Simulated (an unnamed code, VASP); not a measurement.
# Y (hcp): VASP beside the unnamed code

Wanted: the spread between two codes on one cell, functional and k mesh. The cell is taken from a series of runs on this material, whose earlier steps may have relaxed, scaled, displaced or heated it; both programs get it as it stands.

Calculated with the unnamed code; plane waves, with VASP 6.6.1 beside it; r2SCAN0.

### Step 1. The structure

Symmetry: P6_3/mmc, No. 194, hexagonal system. Conventional cell: a = 3.684 Å, b = 3.684 Å, c = 5.706 Å, α = 90.00°, β = 90.00°, γ = 120.00°. Nearest to Y lie 12 Y at 3.56 to 3.68 Å.

Coordinates:

```cif
data_structure
_symmetry_space_group_name_H-M 'P6_3/mmc'
_symmetry_Int_Tables_number 194
_cell_length_a 3.6839
_cell_length_b 3.6839
_cell_length_c 5.7056
_cell_angle_alpha 90.000
_cell_angle_beta 90.000
_cell_angle_gamma 120.000
_cell_volume 67.06
loop_
_atom_site_label
_atom_site_type_symbol
_atom_site_symmetry_multiplicity
_atom_site_Wyckoff_symbol
_atom_site_fract_x
_atom_site_fract_y
_atom_site_fract_z
_atom_site_occupancy
Y1 Y 2 c 0.33333 0.66667 0.25000 1
```

### Step 2. The unnamed code: single point, r2SCAN0

The unnamed code runs on its PAW soft_1 files.

A single point takes one fixed geometry, so differences don't come from the geometry; what else differs is listed under the comparison.

The input, input.yaml:

```yaml
crystal:
  lattice:
    - [3.6838777603, 0.0, 0.0]
    - [-1.8419388802, 3.1903317249, 0.0]
    - [0.0, 0.0, 5.7056252977]
  atoms:
    - { symbol: "Y", position: [0.3333333333, 0.6666666667, 0.25] }
    - { symbol: "Y", position: [0.6666666667, 0.3333333333, 0.75] }
basis:
  ecutwfc: 500
  xc_grid: 2
hamiltonian:
  xc: r2scan0
  pseudopotentials: { kind: paw, paw: { folder: soft_1 } }
kpoints:
  mp_grid: { grid: [7, 7, 4] }
scf:
  occupations: { method: fermi_dirac, width: 0.05 }
  max_iter: 150
output:
  forces: true
  stress: true
checkpoint:
  write: "../Y.r2scan0.run"
  compress: false
  write_wavefunctions: false
  write_every: 100000
```

Launch:

```
dft run input.yaml --threads 8 --pin off --max-ram 13189MiB --backend cpu --events-out ev --progress --plain --runs-dir out
```

Numbers of over 12 decimals in the logs are rounded to 6 here.

Log:

```text
Warning: output.stress: scf.convergence.dr2_threshold = 1e-7 eV (the SCF's general default) is looser than the 2e-10 eV advised for a printed stress (1e-10 eV for each atom of the cell: 2). What an SCF threshold leaves in a stress goes as its square root, and in the free energy as the threshold itself, and one threshold admits the most on a small cell: [figures from the program's tests cut] Set scf.convergence.dr2_threshold to 2e-10 eV or tighter. The threshold is an SCF's pass mark: one that does not reach it within its budget of iterations ends unconverged, or closes short of it on a stop that the run arms, and scf.convergence.dr2_threshold's page says what that costs each kind of run
Warning: output.stress: scf.exx.energy_threshold = 1e-6 eV is looser than the 2e-8 eV advised for a stress under a hybrid functional (1e-8 eV for each atom of the cell: 2). Every SCF of the exchange loop can meet its threshold on dr2 while the loop round them stops early: no threshold on dr2 bounds what that leaves in the stress. Set scf.exx.energy_threshold to 2e-8 eV or tighter. The threshold is the loop's pass mark: a loop that does not reach it within its budget of cycles ends unconverged, and scf.exx.energy_threshold's page has the law
Engine: dft, aarch64-unknown-linux-gnu
Pseudopotentials: kind: paw
Pseudopotential: Y, paw, valence charge 11, recommended cutoff 500 eV (meta_gga), soft_1/Y.paw
Functional definition: r2SCAN0
  parameter a = 0.25
  parameter k0 = 0.174
  parameter k1 = 0.065
  parameter a1 = 4.9479
  exchange = (1 - a)*r2scan_x(k0 = k0, k1 = k1, a1 = a1) + a*exact_x
  correlation = r2scan_c
Crystal: 2 atoms, lattice volume = 67.057 Å³
Basis set: ecut = 500 eV, 1725 PW (Γ), exchange–correlation on 54×54×90 points (8 copies of the dense FFT grid, shifted against one another)
Bands: 15, of which v1, the nominal top of the filled ones, is band 11 counted from 1 (10 counted from 0)
Symmetry: 24 space group operations
Space group: P63/mmc (ITA 194), of the structure as read, at distance tolerance 4.1e-5 Å
k-points: 24 of 196
Non-local potential: Y, projectors of the file, l = 0: 3, l = 1: 2, l = 2: 2, l = 3: 1
PAW form: soft (Blöchl's): semilocal exchange-correlation on the pseudo side does not see the compensation charge
PAW frozen core: Y, regenerated for the run's functional, and the local potential with it (the file was generated under x = pbe(κ = 0.804, μ = 0.219515), c = pbe(β = 0.066725))
PAW one-centre angular grid: Y, 590 points (default); XC on 160 Gauss nodes
Initial density: superposition of atomic densities (chi_scale 0.1, normalization cell)
Initial wavefunctions: pseudopotential atomic-orbital guess
Functional: x = r2scan, c = r2scan; τ floored in thin density (d = 2e-4 eV/Å³), warm-up for x = 0.75 r2scan + 0.25 exact, c = r2scan; τ floored in thin density (d = 2e-4 eV/Å³)
iter 1 solved again at ethr=1.20e-3 eV; its pass at ethr=1.00e-1 eV (dr2=2.63e-1 eV) is discarded
SCF iter   1: F=—  HF=-7719.419670 eV  |F-HF|=—  |Δ(HF+E_count)|=         —  Δρ=1.68e-2  dr2=2.71e-1  dr2_τ=3.82e-3  ethr=1.20e-3  ⟨swp⟩=3.1  Hψ=1853  notcnv=0
preconditioner: auto → Kerker (q_TF=auto, 2.266 Å⁻¹)  [metal: Δε(μ)=0.089 eV  Ē_g=2.832 eV  σ=0.050 eV  W_gap=0.42  n_scr=22 (ndim 8)  ℏωp=11.1 eV  f_vac=0.000  D(μ)=2.89/eV (n_scr^D=22)]
SCF iter   2: F=—  HF=-7719.497780 eV  |F-HF|=—  |Δ(HF+E_count)|=   7.81e-2  Δρ=1.17e-2  dr2=1.37e-1  dr2_τ=7.77e-4  ethr=1.20e-3  ⟨swp⟩=2.1  Hψ=722  notcnv=0
iter 3 solved again at ethr=1.42e-5 eV; its pass at ethr=6.22e-4 eV (dr2=3.12e-3 eV) is discarded
SCF iter   3: F=—  HF=-7719.482395 eV  |F-HF|=—  |Δ(HF+E_count)|=   1.54e-2  Δρ=2.72e-3  dr2=3.21e-3  dr2_τ=1.49e-3  ethr=1.42e-5  ⟨swp⟩=2.8  Hψ=1689  notcnv=0
SCF iter   4: F=—  HF=-7719.482718 eV  |F-HF|=—  |Δ(HF+E_count)|=   3.23e-4  Δρ=1.30e-3  dr2=1.70e-3  dr2_τ=4.86e-4  ethr=1.42e-5  ⟨swp⟩=3.8  Hψ=1026  notcnv=0
SCF iter   5: F=—  HF=-7719.482745 eV  |F-HF|=—  |Δ(HF+E_count)|=   2.65e-5  Δρ=3.54e-4  dr2=1.10e-4  dr2_τ=8.35e-6  ethr=7.72e-6  ⟨swp⟩=3.0  Hψ=716  notcnv=0
SCF iter   6: F=—  HF=-7719.482753 eV  |F-HF|=—  |Δ(HF+E_count)|=   8.17e-6  Δρ=5.58e-5  dr2=1.84e-6  dr2_τ=2.15e-6  ethr=4.99e-7  ⟨swp⟩=3.6  Hψ=895  notcnv=0
SCF iter   7: F=—  HF=-7719.482753 eV  |F-HF|=—  |Δ(HF+E_count)|=   1.53e-7  Δρ=1.42e-5  dr2=2.17e-7  dr2_τ=7.59e-9  ethr=8.37e-9  ⟨swp⟩=3.7  Hψ=805  notcnv=0
SCF iter   8: F=—  HF=-7719.482753 eV  |F-HF|=—  |Δ(HF+E_count)|=   5.41e-8  Δρ=5.27e-6  dr2=1.34e-8  dr2_τ=1.35e-8  ethr=9.87e-10  ⟨swp⟩=3.7  Hψ=901  notcnv=0
[...]
SCF 1 converged in 9 iterations: F = -7719.482753 eV  dr2 = 1.92e-10
  greatest PAW one-centre occupation: 0.996 electrons in one spin orbital (limit 2), on the Y atom at site 1 (counted from 0), in its partial waves of l = 0
Initial density: handed on by an earlier stage of this run
Initial wavefunctions: those handed on with the density
Functional: x = 0.75 r2scan + 0.25 exact, c = r2scan; τ floored in thin density (d = 2e-4 eV/Å³)
Frozen-core exchange: fock
[...]
preconditioner: auto → none  [insulator: Δε(μ)=0.294 eV  Ē_g=3.936 eV  σ=0.050 eV  W_gap=0.81  n_scr=22 (ndim 8)  ℏωp=11.1 eV  f_vac=0.000  D(μ)=0.78/eV (n_scr^D=2)]
[...]
SCF 2 converged in 6 iterations: F = -7718.450310 eV  dr2 = 1.03e-9
  greatest PAW one-centre occupation: 0.998 electrons in one spin orbital (limit 2), on the Y atom at site 1 (counted from 0), in its partial waves of l = 0
hybrid outer 1: dexx = +1.491e-2 eV, tail = 7.61e-3 eV
Frozen-core exchange: fock
[...]
preconditioner: auto → none  [insulator: Δε(μ)=0.406 eV  Ē_g=3.944 eV  σ=0.050 eV  W_gap=0.83  n_scr=22 (ndim 8)  ℏωp=11.1 eV  f_vac=0.000  D(μ)=0.70/eV (n_scr^D=2)]
SCF iter   2: F=—  HF=-7718.468467 eV  |F-HF|=—  |Δ(HF+E_count)|=   1.42e-4  Δρ=1.74e-4  dr2=4.15e-4  dr2_τ=2.66e-6  ethr=1.83e-6  ⟨swp⟩=3.0  Hψ=711  notcnv=0
SCF iter   3: F=-7718.469892 eV  HF=-7718.469907 eV  |F-HF|=1.51e-5  |Δ(HF+E_count)|=   1.44e-3  Δρ=2.40e-4  dr2=1.14e-4  dr2_τ=5.72e-6  ethr=2.86e-8  ⟨swp⟩=5.2  Hψ=1108  notcnv=0
SCF 3 stopped early in 3 iterations: F = -7718.469892 eV  dr2 = 1.14e-4
hybrid outer 2: dexx = +1.993e-3 eV, tail = 9.85e-4 eV, Δε = 1.42e-1 eV (about 2.73e-2 eV left of the loop's levels)
Frozen-core exchange: fock
SCF iter   1: F=—  HF=-7718.470027 eV  |F-HF|=—  |Δ(HF+E_count)|=         —  Δρ=8.44e-5  dr2=2.23e-5  dr2_τ=5.72e-7  ethr=5.48e-6  ⟨swp⟩=2.4  Hψ=730  notcnv=0
preconditioner: auto → none  [insulator: Δε(μ)=0.419 eV  Ē_g=3.947 eV  σ=0.050 eV  W_gap=0.84  n_scr=22 (ndim 8)  ℏωp=11.1 eV  f_vac=0.000  D(μ)=0.69/eV (n_scr^D=2)]
SCF iter   2: F=—  HF=-7718.470026 eV  |F-HF|=—  |Δ(HF+E_count)|=   4.50e-7  Δρ=2.28e-5  dr2=1.75e-5  dr2_τ=7.05e-8  ethr=2.07e-8  ⟨swp⟩=3.9  Hψ=756  notcnv=0
SCF iter   3: F=—  HF=-7718.470157 eV  |F-HF|=—  |Δ(HF+E_count)|=   1.30e-4  Δρ=3.32e-5  dr2=3.85e-6  dr2_τ=1.93e-8  ethr=9.27e-10  ⟨swp⟩=4.6  Hψ=1185  notcnv=0
SCF iter   4: F=—  HF=-7718.470167 eV  |F-HF|=—  |Δ(HF+E_count)|=   1.06e-5  Δρ=3.03e-5  dr2=6.59e-7  dr2_τ=1.46e-8  ethr=9.27e-10  ⟨swp⟩=4.4  Hψ=996  notcnv=0
SCF iter   5: F=—  HF=-7718.470167 eV  |F-HF|=—  |Δ(HF+E_count)|=   2.10e-7  Δρ=8.01e-6  dr2=7.08e-8  dr2_τ=3.08e-9  ethr=9.27e-10  ⟨swp⟩=3.1  Hψ=723  notcnv=0
SCF iter   6: F=—  HF=-7718.470167 eV  |F-HF|=—  |Δ(HF+E_count)|=   1.40e-8  Δρ=2.35e-6  dr2=3.46e-8  dr2_τ=5.42e-10  ethr=1.75e-10  ⟨swp⟩=3.2  Hψ=810  notcnv=0
Mixer restart at iter 6: flushing history
SCF iter   7: F=-7718.470167 eV  HF=-7718.470167 eV  |F-HF|=1.54e-9  |Δ(HF+E_count)|=   7.24e-8  Δρ=2.23e-6  dr2=5.17e-9  dr2_τ=1.83e-10  ethr=1.67e-11  ⟨swp⟩=4.5  Hψ=1159  notcnv=0
SCF 4 converged in 7 iterations: F = -7718.470167 eV  dr2 = 5.17e-9
  Residual-converged pass: ⟨swp⟩=2.2  Hψ=584  notcnv=0  max |occ|·‖R‖ = 2.4e-6 eV (tolerance 2.4e-6 eV)  dr2=5.17e-9  dr2_τ=1.87e-10  dr2_onsite=6.48e-11  max |Δocc| = 1.0e-12
hybrid outer 3: dexx = +1.045e-4 eV, tail = 1.75e-8 eV, Δε = 8.92e-3 eV (about 1.05e-4 eV left of the loop's levels)
hybrid SCF converged: 3 outer / 16 inner (+9 warm-up), last move |dexx| = 1.05e-4 eV, tail = 1.75e-8 eV
Stability not checked: this state was not tested for a lower state beside it, because the functional holds exact exchange (a hybrid, or Hartree-Fock), whose exchange loop this test does not read (fock_operator; see scf.lower_state_search)
Free energy (F): -7718.470167 eV
Frozen-core exchange: fock
Harris-Foulkes:  -7718.470167 eV  (|F-HF|=1.54e-9)
Internal energy: -7718.464256 eV  (E = F + TS)
E sigma→0 (E₀):  -7718.467212 eV
Entropy (-TS):   -0.005912 eV (-2.956 meV/atom)
Fermi energy:    9.254754 eV
--- Per-component energies (eV) ---
  E_band       = -305.884863
  E_kinetic    = 626.924901
  E_local      = -1211.155890  (includes V_loc(G=0)·N_el)
  E_nonlocal   = 52.728232
  E_hartree    = 381.370733
  E_xc         = -267.180309
  E_vxc        = -347.183779  (∫ρ·V_xc dr)
  E_exx        = -61.556573  (= α·E_x^exact, valence–valence)
  E_paw        = -5678.700577  (= ΣΔE_a)
  E_vpaw       = -83.334323  (= ΣTr[D̂ρ^β])
  E_aug_tail   = 0.000010  (compensation charges beyond the density's cutoff)
  E_vtau       = 16.507392  (kinetic-family band-sum trace: ∫τ·v_τ [+ j·A + Jᵃ·Aᵃ] dr)
  E_ewald      = -1559.974828
  E_core_change = -0.919955  (= ΣΔE_core)
  E_smearing   = -0.005912  (= −TS)
  E_closure    = -0.000000  (closes the sum)
  Σ components = -7718.470167   (vs F -7718.470167, Δ=9.09e-13)
--- Forces (eV/Å), atoms counted from 1 ---
  atom   1  Y     -0.00000000    -0.00000000     0.00000000
  atom   2  Y      0.00000000     0.00000000     0.00000000
  max |Σ_I F_I| component: 9.25e-18 eV/Å
--- Stress (GPa, compression-positive) ---
        0.759716       0.000000       0.000000
       -0.000000       0.759716       0.000000
        0.000000       0.000000       0.290013
  P = ⅓ Tr σ = 0.6031 GPa (6.031 kbar)
--- Band table (eV; the first three rows and the last of 24) ---
  k-point 0: bands = [... 7 lower, -16.1303, 3.0636, 6.7373, 10.2127, 12.0052, 12.0052]
  k-point 1: bands = [... 7 lower, -16.1907, 3.5388, 6.1869, 10.2484, 11.8441, 11.8441]
  k-point 2: bands = [... 7 lower, -16.2241, 4.7870, 4.7870, 10.9627, 10.9627, 11.9150]
  k-point 23: bands = [... 7 lower, -16.2390, 7.9322, 7.9322, 9.5263, 9.5263, 9.9854]
  guard bands above this table: 2 of the run's 15 bands. The solve was not asked for them (output.publish_guard_bands: true or output.eigenvalues: true publishes all)
```

It took 11 s on 8 threads of Arm Neoverse V2, shared host; peak memory 2.1 GiB.

In the SCF lines HF is the Harris–Foulkes energy and dr2 the Hartree energy of the density residual, in eV; the loop may stop once dr2 is under the threshold and the program's other checks hold. Hψ counts applications of the Hamiltonian.

The run ends at a pressure of 0.60 GPa.

[end of part 1 of 2]

[Lines on the potential files, build, host, timing and source positions are cut from VASP's logs without a mark.]

[Logs are printed without paths, hosts, clocks, repeated set-up lines and the standing remarks that a program may print on its own settings, such as how far it seeks lower states.]

[Hosts, paths, dates, database ids (printed as entryN), source tags and the programs' standing remarks are cut or masked in the printed files.]

[VASP runs that did not converge can be left out without a line of their own.]
